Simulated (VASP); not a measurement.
# CsMgF3 (Pm-3m) in VASP: a series of runs

Runs on CsMgF3. Level: r2SCAN. Tasks: single point, relaxation of cell and atoms.

All numbers are computed with VASP 6.6.1; they aren't measurements. Logs are shortened: lines on timing, memory, paths and dates and some standing lists are left out, and cuts for length are marked.

### Step 1. The cell of the first run

Symmetry: Pm-3m, No. 221, cubic system. The conventional cell has a = 4.252 Å, b = 4.252 Å, c = 4.252 Å, α = 90.00°, β = 90.00°, γ = 90.00°. Cs (site symmetry m-3m) has 12 F at 3.01 Å and 8 Mg at 3.68 Å within 4.0 Å. Mg (site symmetry m-3m) has 6 F at 2.13 Å within 2.8 Å. F (site symmetry 4/mmm) has 2 Mg at 2.13 Å within 2.8 Å.

### Step 2. Single point, r2SCAN

POSCAR

```
CsMgF3
1.0
    4.2523070000      0.0000000000      0.0000000000
    0.0000000000      4.2523070000      0.0000000000
    0.0000000000      0.0000000000      4.2523070000
Cs Mg F
1 1 3
Direct
    0.0000000000      0.0000000000      0.0000000000
    0.5000000000      0.5000000000      0.5000000000
    0.0000000000      0.5000000000      0.5000000000
    0.5000000000      0.0000000000      0.5000000000
    0.5000000000      0.5000000000      0.0000000000
```

INCAR.step1

```
PREC = Accurate
ENCUT = 520
ISMEAR = 0
SIGMA = 0.1
LREAL = False
LASPH = True
NELM = 80
NBANDS = 24
GGA = PE
ALGO = Normal
EDIFF = 1E-4
LWAVE = True
LCHARG = False
```

INCAR.step2

```
PREC = Accurate
ENCUT = 520
EDIFF = 1E-7
ISMEAR = 0
SIGMA = 0.1
LREAL = False
LASPH = True
NELM = 80
ALGO = Normal
ISIF = 2
LWAVE = False
LCHARG = False
METAGGA = R2SCAN
LMIXTAU = True
NBANDS = 24
ISTART = 1
```

KPOINTS

```
regular mesh
0
Gamma
  4 4 4
```

Potentials or basis: VASP PAW PBE potentials, release 64 (Cs_sv, Mg, F).

The run is started by

```console
$ cat potpaw_PBE.64/Cs_sv/POTCAR potpaw_PBE.64/Mg/POTCAR potpaw_PBE.64/F/POTCAR > POTCAR
$ cp INCAR.step1 INCAR
$ mpirun -np 1 vasp_std > vasp.out
$ cp INCAR.step2 INCAR
$ mpirun -np 1 vasp_std > vasp.out
```

OUTCAR:

```text
PREC = Accurate
   ENCUT = 520
   EDIFF = 1E-7
   ISMEAR = 0
   LREAL = False
   LASPH = True
   NELM = 80
   ISIF = 2
   METAGGA = R2SCAN
   ISTART = 1

 ion  position               nearest neighbor table
   1  0.000  0.000  0.000-
   2  0.500  0.500  0.500-   3 2.13   4 2.13   5 2.13   5 2.13   4 2.13   3 2.13
   3  0.000  0.500  0.500-   2 2.13   2 2.13
   4  0.500  0.000  0.500-   2 2.13   2 2.13
   5  0.500  0.500  0.000-   2 2.13   2 2.13

  LATTYP: Found a simple cubic cell.
 ALAT       =     4.2523070000

  Lattice vectors:

 A1 = (   4.2523070000,   0.0000000000,   0.0000000000)
 A2 = (   0.0000000000,   4.2523070000,   0.0000000000)
 A3 = (   0.0000000000,   0.0000000000,   4.2523070000)

Analysis of symmetry for initial positions (statically):
=====================================================================
 Subroutine PRICEL returns:
 Original cell was already a primitive cell.

 Routine SETGRP: Setting up the symmetry group for a
 simple cubic supercell.

 Subroutine GETGRP returns: Found 48 space group operations
[... 9 lines left out ...]

 Routine SETGRP: Setting up the symmetry group for a
 simple cubic supercell.

 Subroutine GETGRP returns: Found 48 space group operations
[... 11 lines left out ...]
                                     Primitive cell

  volume of cell :      76.8907

  direct lattice vectors                    reciprocal lattice vectors
     4.252307000  0.000000000  0.000000000     0.235166464  0.000000000  0.000000000
     0.000000000  4.252307000  0.000000000     0.000000000  0.235166464  0.000000000
     0.000000000  0.000000000  4.252307000     0.000000000  0.000000000  0.235166464

  length of vectors
     4.252307000  4.252307000  4.252307000     0.235166464  0.235166464  0.235166464

  position of ions in fractional coordinates (direct lattice)
     0.000000000  0.000000000  0.000000000
     0.500000000  0.500000000  0.500000000
     0.000000000  0.500000000  0.500000000
     0.500000000  0.000000000  0.500000000
     0.500000000  0.500000000  0.000000000

  ion indices of the primitive-cell ions
   primitive index   ion index
                 1           1
                 2           2
                 3           3
                 4           4
                 5           5

----------------------------------------------------------------------------------------

 KPOINTS: regular mesh

Automatic generation of k-mesh.
 Grid dimensions read from file:
 generate k-points for:    4    4    4

 Generating k-lattice:

  Cartesian coordinates                     Fractional coordinates (reciprocal lattice)
     0.058791616  0.000000000  0.000000000     0.250000000  0.000000000  0.000000000
     0.000000000  0.058791616  0.000000000     0.000000000  0.250000000  0.000000000
     0.000000000  0.000000000  0.058791616     0.000000000  0.000000000  0.250000000

  Length of vectors
     0.058791616  0.058791616  0.058791616

  Shift w.r.t. Gamma in fractional coordinates (k-lattice)
     0.000000000  0.000000000  0.000000000

 Subroutine IBZKPT returns following result:
 ===========================================

 Found     10 irreducible k-points:

 Following reciprocal coordinates:
            Coordinates               Weight
  0.000000  0.000000  0.000000      1.000000
  0.250000  0.000000  0.000000      6.000000
  0.500000  0.000000  0.000000      3.000000
  0.250000  0.250000  0.000000     12.000000
  0.500000  0.250000  0.000000     12.000000
  0.500000  0.500000  0.000000      3.000000
  0.250000  0.250000  0.250000      8.000000
  0.500000  0.250000  0.250000     12.000000
  0.500000  0.500000  0.250000      6.000000
  0.500000  0.500000  0.500000      1.000000
   k-points           NKPTS =     10   k-points in BZ     NKDIM =     10   number of bands    NBANDS=     24
   number of dos      NEDOS =    301   number of ions     NIONS =      5
   total plane-waves  NPLWV =  32768
   dimension x,y,z NGX =    32 NGY =   32 NGZ =   32
   dimension x,y,z NGXF=    64 NGYF=   64 NGZF=   64
   ions per type =               1   1   3
   NGX,Y,Z   is equivalent  to a cutoff of  12.51, 12.51, 12.51 a.u.
   NGXF,Y,Z  is equivalent  to a cutoff of  25.02, 25.02, 25.02 a.u.
 SYSTEM =  unknown system
   PREC   = accura    normal or accurate (medium, high low for compatibility)
   ISTART =      1    job   : 0-new  1-cont  2-samecut
   ICHARG =      0    charge: 1-file 2-atom 10-const
   ISPIN  =      1    spin polarized calculation?
   LNONCOLLINEAR =      F non collinear calculations
   LSORBIT =      F    spin-orbit coupling
   LASPH  =      T    aspherical Exc in radial PAW
   ENCUT  =  520.0 eV  38.22 Ry    6.18 a.u.   7.91  7.91  7.91*2*pi/ulx,y,z
   NELM   =     80;   NELMIN=  2; NELMDL=  0     # of ELM steps
   EDIFF  = 0.1E-06   stopping-criterion for ELM
   LREAL  =      F    real-space projection
   EDIFFG = 0.1E-05   stopping-criterion for IOM
   NSW    =      0    number of steps for IOM
[... 54 lines left out ...]
      1     -22.7529      2.00000
      2     -22.2203      2.00000
      3     -22.2203      2.00000
      4     -18.7205      2.00000
      5      -5.8438      2.00000
      6      -5.8438      2.00000
[... 16 lines left out ...]
     23      12.5068      0.00000
     24      14.7858      0.00000

 k-point     2 :       0.2500    0.0000    0.0000
  band No.  band energies     occupation
      1     -22.6667      2.00000
      2     -22.2743      2.00000
      3     -22.2172      2.00000
      4     -18.7563      2.00000
      5      -5.7391      2.00000
      6      -5.6462      2.00000
[... 16 lines left out ...]
     23      12.1611      0.00000
     24      15.1732      0.00000

 k-point     3 :       0.5000    0.0000    0.0000
  band No.  band energies     occupation
      1     -22.5257      2.00000
      2     -22.3853      2.00000
      3     -22.2154      2.00000
      4     -18.7922      2.00000
      5      -5.6135      2.00000
      6      -5.3860      2.00000
[... 16 lines left out ...]
     23      13.4820      0.00000
     24      14.1672      0.00000

 k-point     4 :       0.2500    0.2500    0.0000
  band No.  band energies     occupation
      1     -22.5940      2.00000
      2     -22.2852      2.00000
      3     -22.2475      2.00000
      4     -18.7778      2.00000
      5      -5.8898      2.00000
      6      -5.5515      2.00000
[... 16 lines left out ...]
     23      12.5139      0.00000
     24      13.5482      0.00000

 k-point     5 :       0.5000    0.2500    0.0000
  band No.  band energies     occupation
      1     -22.4736      2.00000
      2     -22.3674      2.00000
      3     -22.2537      2.00000
      4     -18.7995      2.00000
      5      -5.8217      2.00000
      6      -5.7242      2.00000
[... 16 lines left out ...]
     23      13.1639      0.00000
     24      13.9046      0.00000

 k-point     6 :       0.5000    0.5000    0.0000
  band No.  band energies     occupation
      1     -22.3645      2.00000
      2     -22.3495      2.00000
      3     -22.3495      2.00000
      4     -18.8071      2.00000
      5      -6.0040      2.00000
      6      -6.0040      2.00000
[... 16 lines left out ...]
     23      13.3402      0.00000
     24      13.3967      0.00000

 k-point     7 :       0.2500    0.2500    0.2500
  band No.  band energies     occupation
      1     -22.5340      2.00000
      2     -22.2816      2.00000
      3     -22.2816      2.00000
      4     -18.7823      2.00000
      5      -5.9433      2.00000
      6      -5.9433      2.00000
[... 16 lines left out ...]
     23      12.8115      0.00000
     24      13.7508      0.00000

 k-point     8 :       0.5000    0.2500    0.2500
  band No.  band energies     occupation
      1     -22.4338      2.00000
      2     -22.3560      2.00000
      3     -22.2781      2.00000
      4     -18.7868      2.00000
      5      -6.0547      2.00000
      6      -5.9989      2.00000
[... 16 lines left out ...]
     23      13.0672      0.00000
     24      13.6467      0.00000

 k-point     9 :       0.5000    0.5000    0.2500
  band No.  band energies     occupation
      1     -22.3517      2.00000
      2     -22.3442      2.00000
      3     -22.3442      2.00000
      4     -18.7740      2.00000
      5      -6.2532      2.00000
      6      -6.2532      2.00000
[... 16 lines left out ...]
     23      13.7981      0.00000
     24      13.7981      0.00000

 k-point    10 :       0.5000    0.5000    0.5000
  band No.  band energies     occupation
      1     -22.3388      2.00000
      2     -22.3388      2.00000
      3     -22.3388      2.00000
      4     -18.7404      2.00000
      5      -6.4637      2.00000
      6      -6.4637      2.00000
[... 16 lines left out ...]
     23      14.9243      0.00000
     24      14.9243      0.00000

------------------------ aborting loop because EDIFF is reached ----------------------------------------

  FORCE on cell =-STRESS in cart. coord.  units (eV):
  Direction    XX          YY          ZZ          XY          YZ          ZX
  --------------------------------------------------------------------------------------
  -------------------------------------------------------------------------------------
  Total       -1.5255205     -1.5255205     -1.5255205      0.0000000      0.0000000     -0.0000000
  in kB      -31.7873855    -31.7873855    -31.7873855      0.0000000      0.0000000     -0.0000000
  external PRESSURE =     -31.7873855 kB  Pullay stress =       0.0000000 kB

 VOLUME and BASIS-vectors are now :
 -----------------------------------------------------------------------------
  energy-cutoff  :      520.00
  volume of cell :       76.89
      direct lattice vectors                 reciprocal lattice vectors
     4.252307000  0.000000000  0.000000000     0.235166464  0.000000000  0.000000000
     0.000000000  4.252307000  0.000000000     0.000000000  0.235166464  0.000000000
     0.000000000  0.000000000  4.252307000     0.000000000  0.000000000  0.235166464

 POSITION                                       TOTAL-FORCE (eV/Angst)
 -----------------------------------------------------------------------------------
      0.00000      0.00000      0.00000         0.000000      0.000000      0.000000
      2.12615      2.12615      2.12615         0.000000      0.000000      0.000000
      0.00000      2.12615      2.12615         0.000000      0.000000      0.000000
      2.12615      0.00000      2.12615         0.000000      0.000000      0.000000
      2.12615      2.12615      0.00000         0.000000      0.000000      0.000000
 -----------------------------------------------------------------------------------
    total drift:                                0.000000     -0.000000     -0.000000

  FREE ENERGIE OF THE ION-ELECTRON SYSTEM (eV)
  ---------------------------------------------------
  free  energy   TOTEN  =       -55.7405696080 eV

  energy  without entropy=      -55.7405696080  energy(sigma->0) =      -55.74056961
```

It took 88 s on 1 thread of Oxide Virtual Turin-like, shared host; peak memory 0.16 GiB.

What came out:

```yaml
Free_energy: -55.7406 eV
Pressure: -3.2 GPa
Band_gap_on_the_k_mesh: 7.64 eV, direct
```

Levels at points of the mesh, in eV from the valence-band top:
| k point | band 14 | band 15 | band 16 | band 17 | band 18 | band 19 |
| --- | --- | --- | --- | --- | --- | --- |
| (0.00, 0.00, 0.00) | 0.00 | 0.00 | 0.00 | 7.64 | 9.31 | 9.31 |
| (0.50, 0.00, 0.00) | -0.63 | -0.42 | -0.42 | 10.34 | 10.38 | 10.40 |
| (0.50, 0.50, 0.00) | -0.20 | -0.18 | -0.18 | 9.94 | 11.36 | 12.68 |
| (0.50, 0.50, 0.50) | -0.17 | -0.17 | -0.17 | 9.71 | 9.71 | 9.71 |

Caveat: the PAW data sets were made with another functional, which shifts forces and pressure a little; spin-orbit coupling is left out, which moves the levels of the heavy elements.

### Step 3. Single point, r2SCAN

This run uses another cell than the first one, of 14.75 Å³/atom, 0.959 times its volume.

Changes to POSCAR since step 2:

```diff
@@ -2,5 +2,5 @@
 1.0
-    4.2523070000      0.0000000000      0.0000000000
-    0.0000000000      4.2523070000      0.0000000000
-    0.0000000000      0.0000000000      4.2523070000
+    4.1932325803      0.0000000000      0.0000000000
+    0.0000000000      4.1932325803      0.0000000000
+    0.0000000000      0.0000000000      4.1932325803
 Cs Mg F
```

INCAR.step1

```
SYSTEM = CsMgF3
ALGO     = Normal         ! electronic algorithm
EDIFF    = 1E-4           ! SCF threshold, eV
ENCUT    = 520            ! plane-wave cutoff, eV
GGA      = PE             ! functional
ISMEAR   = 0              ! smearing method
LASPH    = .True.         ! aspherical terms in the spheres
LCHARG   = .False.        ! write CHGCAR
LREAL    = .False.        ! projectors in reciprocal space
LWAVE    = .True.         ! write WAVECAR
NBANDS   = 24             ! bands
NELM     = 80             ! most SCF steps
PREC     = Accurate       ! precision mode
SIGMA    = 0.02           ! smearing width, eV
```

INCAR.step2

```
SYSTEM = CsMgF3
ALGO     = Normal         ! electronic algorithm
EDIFF    = 1E-7           ! SCF threshold, eV
ENCUT    = 520            ! plane-wave cutoff, eV
ISIF     = 2              ! what is computed and relaxed
ISMEAR   = 0              ! smearing method
ISTART   = 1            
LASPH    = .True.         ! aspherical terms in the spheres
LCHARG   = .True.         ! write CHGCAR
LELF     = .True.         ! ELF
LMIXTAU  = .True.       
LREAL    = .False.        ! projectors in reciprocal space
LVHAR    = .True.       
LWAVE    = .False.        ! write WAVECAR
METAGGA  = R2SCAN         ! meta-GGA
NBANDS   = 24             ! bands
NELM     = 80             ! most SCF steps
PREC     = Accurate       ! precision mode
SIGMA    = 0.02           ! smearing width, eV
```

KPOINTS

```
k-points
0
Gamma
  6 6 6
  0 0 0
```

Potentials or basis: VASP PAW PBE potentials, release 64 (Cs_sv, Mg, F).

The run is started by

```console
$ cat potpaw_PBE.64/Cs_sv/POTCAR potpaw_PBE.64/Mg/POTCAR potpaw_PBE.64/F/POTCAR > POTCAR
$ cp INCAR.step1 INCAR
$ mpirun -np 1 vasp_std > vasp.out
$ cp INCAR.step2 INCAR
$ mpirun -np 1 vasp_std > vasp.out
```

Run time: 2.7 min. Hardware: 1 thread of Oxide Virtual Turin-like, shared host; peak memory 0.17 GiB.

The run converged. Its results:

```
Free energy            : -55.7715 eV
Pressure               : -0.4 GPa
Band gap on the k mesh : 7.94 eV, direct
```

Levels at points of the mesh, in eV from the valence-band top:
```
           k point  band 14  band 15  band 16  band 17  band 18  band 19
(0.00, 0.00, 0.00)     0.00     0.00     0.00     7.94     9.32     9.32
(0.50, 0.00, 0.00)    -0.74    -0.45    -0.45    10.45    10.55    10.81
(0.50, 0.50, 0.00)    -0.29    -0.19    -0.19    10.15    11.50    12.85
(0.50, 0.50, 0.50)    -0.13    -0.13    -0.13     9.81     9.81     9.81
```

Caveat: the PAW data sets were made with another functional, which shifts forces and pressure a little; spin-orbit coupling is left out, which moves the levels of the heavy elements.

### Step 4. Relaxation of cell and atoms, r2SCAN

Changes to POSCAR since step 3:

```diff
@@ -2,5 +2,5 @@
 1.0
-    4.1932325803      0.0000000000      0.0000000000
-    0.0000000000      4.1932325803      0.0000000000
-    0.0000000000      0.0000000000      4.1932325803
+    4.2523070000      0.0000000000      0.0000000000
+    0.0000000000      4.2523070000      0.0000000000
+    0.0000000000      0.0000000000      4.2523070000
 Cs Mg F
```

INCAR.step1

```
PREC = Accurate
ENCUT = 600
ISMEAR = 0
SIGMA = 0.02
LREAL = False
LASPH = True
NELM = 100
GGA = PE
ALGO = Normal
EDIFF = 1E-4
LWAVE = True
LCHARG = False
```

INCAR.step2

```
PREC = Accurate
ENCUT = 600
EDIFF = 1E-6
ISMEAR = 0
SIGMA = 0.02
LREAL = False
LASPH = True
NELM = 100
ALGO = Normal
ISIF = 3
LWAVE = False
LCHARG = False
METAGGA = R2SCAN
LMIXTAU = True
IBRION = 2
NSW = 100
EDIFFG = -0.01
ISTART = 1
```

KPOINTS

```
regular mesh
0
Gamma
  6 6 6
```

The run is started by

```console
$ cat potpaw_PBE.64/Cs_sv/POTCAR potpaw_PBE.64/Mg/POTCAR potpaw_PBE.64/F/POTCAR > POTCAR
$ cp INCAR.step1 INCAR
$ mpirun -np 1 vasp_std > vasp.out
$ cp INCAR.step2 INCAR
$ mpirun -np 1 vasp_std > vasp.out
```

It took 9.2 min on 1 thread of Oxide Virtual Turin-like, shared host; peak memory 0.23 GiB.

It converged, with:

- Free energy: -55.7885 eV
- Relaxed volume: 14.64 Å³/atom
- Relaxed cell: a = 4.183 Å, b = 4.183 Å, c = 4.183 Å, α = 90.00°, β = 90.00°, γ = 90.00°
- Space group after relaxing (to 0.05 Å): Pm-3m (No. 221)
- Energy gained by relaxing: 7.9 meV/atom
- Ionic steps: 3
- Pressure after relaxing: 0.0 GPa
- Band gap on the k mesh: 8.00 eV, direct

Step by step:
```tsv
step	energy change (eV)	largest force (eV/Å)	pressure (GPa)	volume (Å³)
1	0.0000	0.0000	-3.26	76.89
2	-0.0393	0.0000	-0.28	73.46
3	-0.0396	0.0000	0.01	73.18
```

Final structure:
```xyz
5
Lattice="4.1828 0.0000 0.0000 0.0000 4.1828 0.0000 0.0000 0.0000 4.1828" Properties=species:S:1:pos:R:3 pbc="T T T"
Cs    0.0000    0.0000    0.0000
Mg    2.0914    2.0914    2.0914
F     0.0000    2.0914    2.0914
F     2.0914    0.0000    2.0914
F     2.0914    2.0914    0.0000
```

Levels at points of the mesh, in eV from the valence-band top:
```csv
k point,band 14,band 15,band 16,band 17,band 18,band 19
"(0.00, 0.00, 0.00)",0.00,0.00,0.00,8.00,9.32,9.32
"(0.50, 0.00, 0.00)",-0.76,-0.46,-0.46,10.46,10.59,10.89
"(0.50, 0.50, 0.00)",-0.30,-0.20,-0.20,10.18,11.53,12.89
"(0.50, 0.50, 0.50)",-0.12,-0.12,-0.12,9.84,9.84,9.84
```

Caveat: the PAW data sets were made with another functional, which shifts forces and pressure a little; spin-orbit coupling is left out, which moves the levels of the heavy elements.

### Step 5. The runs side by side

```csv
task,cell,k mesh,cutoff (eV),smearing,gap on the mesh (eV),pressure (GPa)
single point,"a = 4.252 Å, 5 atoms",4 × 4 × 4,520,gaussian 0.1 eV,7.64,-3.2
single point,"a = 4.193 Å, 5 atoms",6 × 6 × 6,520,gaussian 0.02 eV,7.94,-0.4
relaxation of cell and atoms,"relaxed from a = 4.252 Å, 5 atoms",6 × 6 × 6,600,gaussian 0.02 eV,8.00,0.0
```

Alike in all rows: level r2SCAN; potentials or basis VASP PAW PBE potentials, release 64 (Cs_sv, Mg, F); no spin polarisation.

Caveats: the PAW data sets were made with another functional, which shifts forces and pressure a little; spin-orbit coupling is left out, which moves the levels of the heavy elements.

Absolute energies hang on the potentials; compare differences alone.
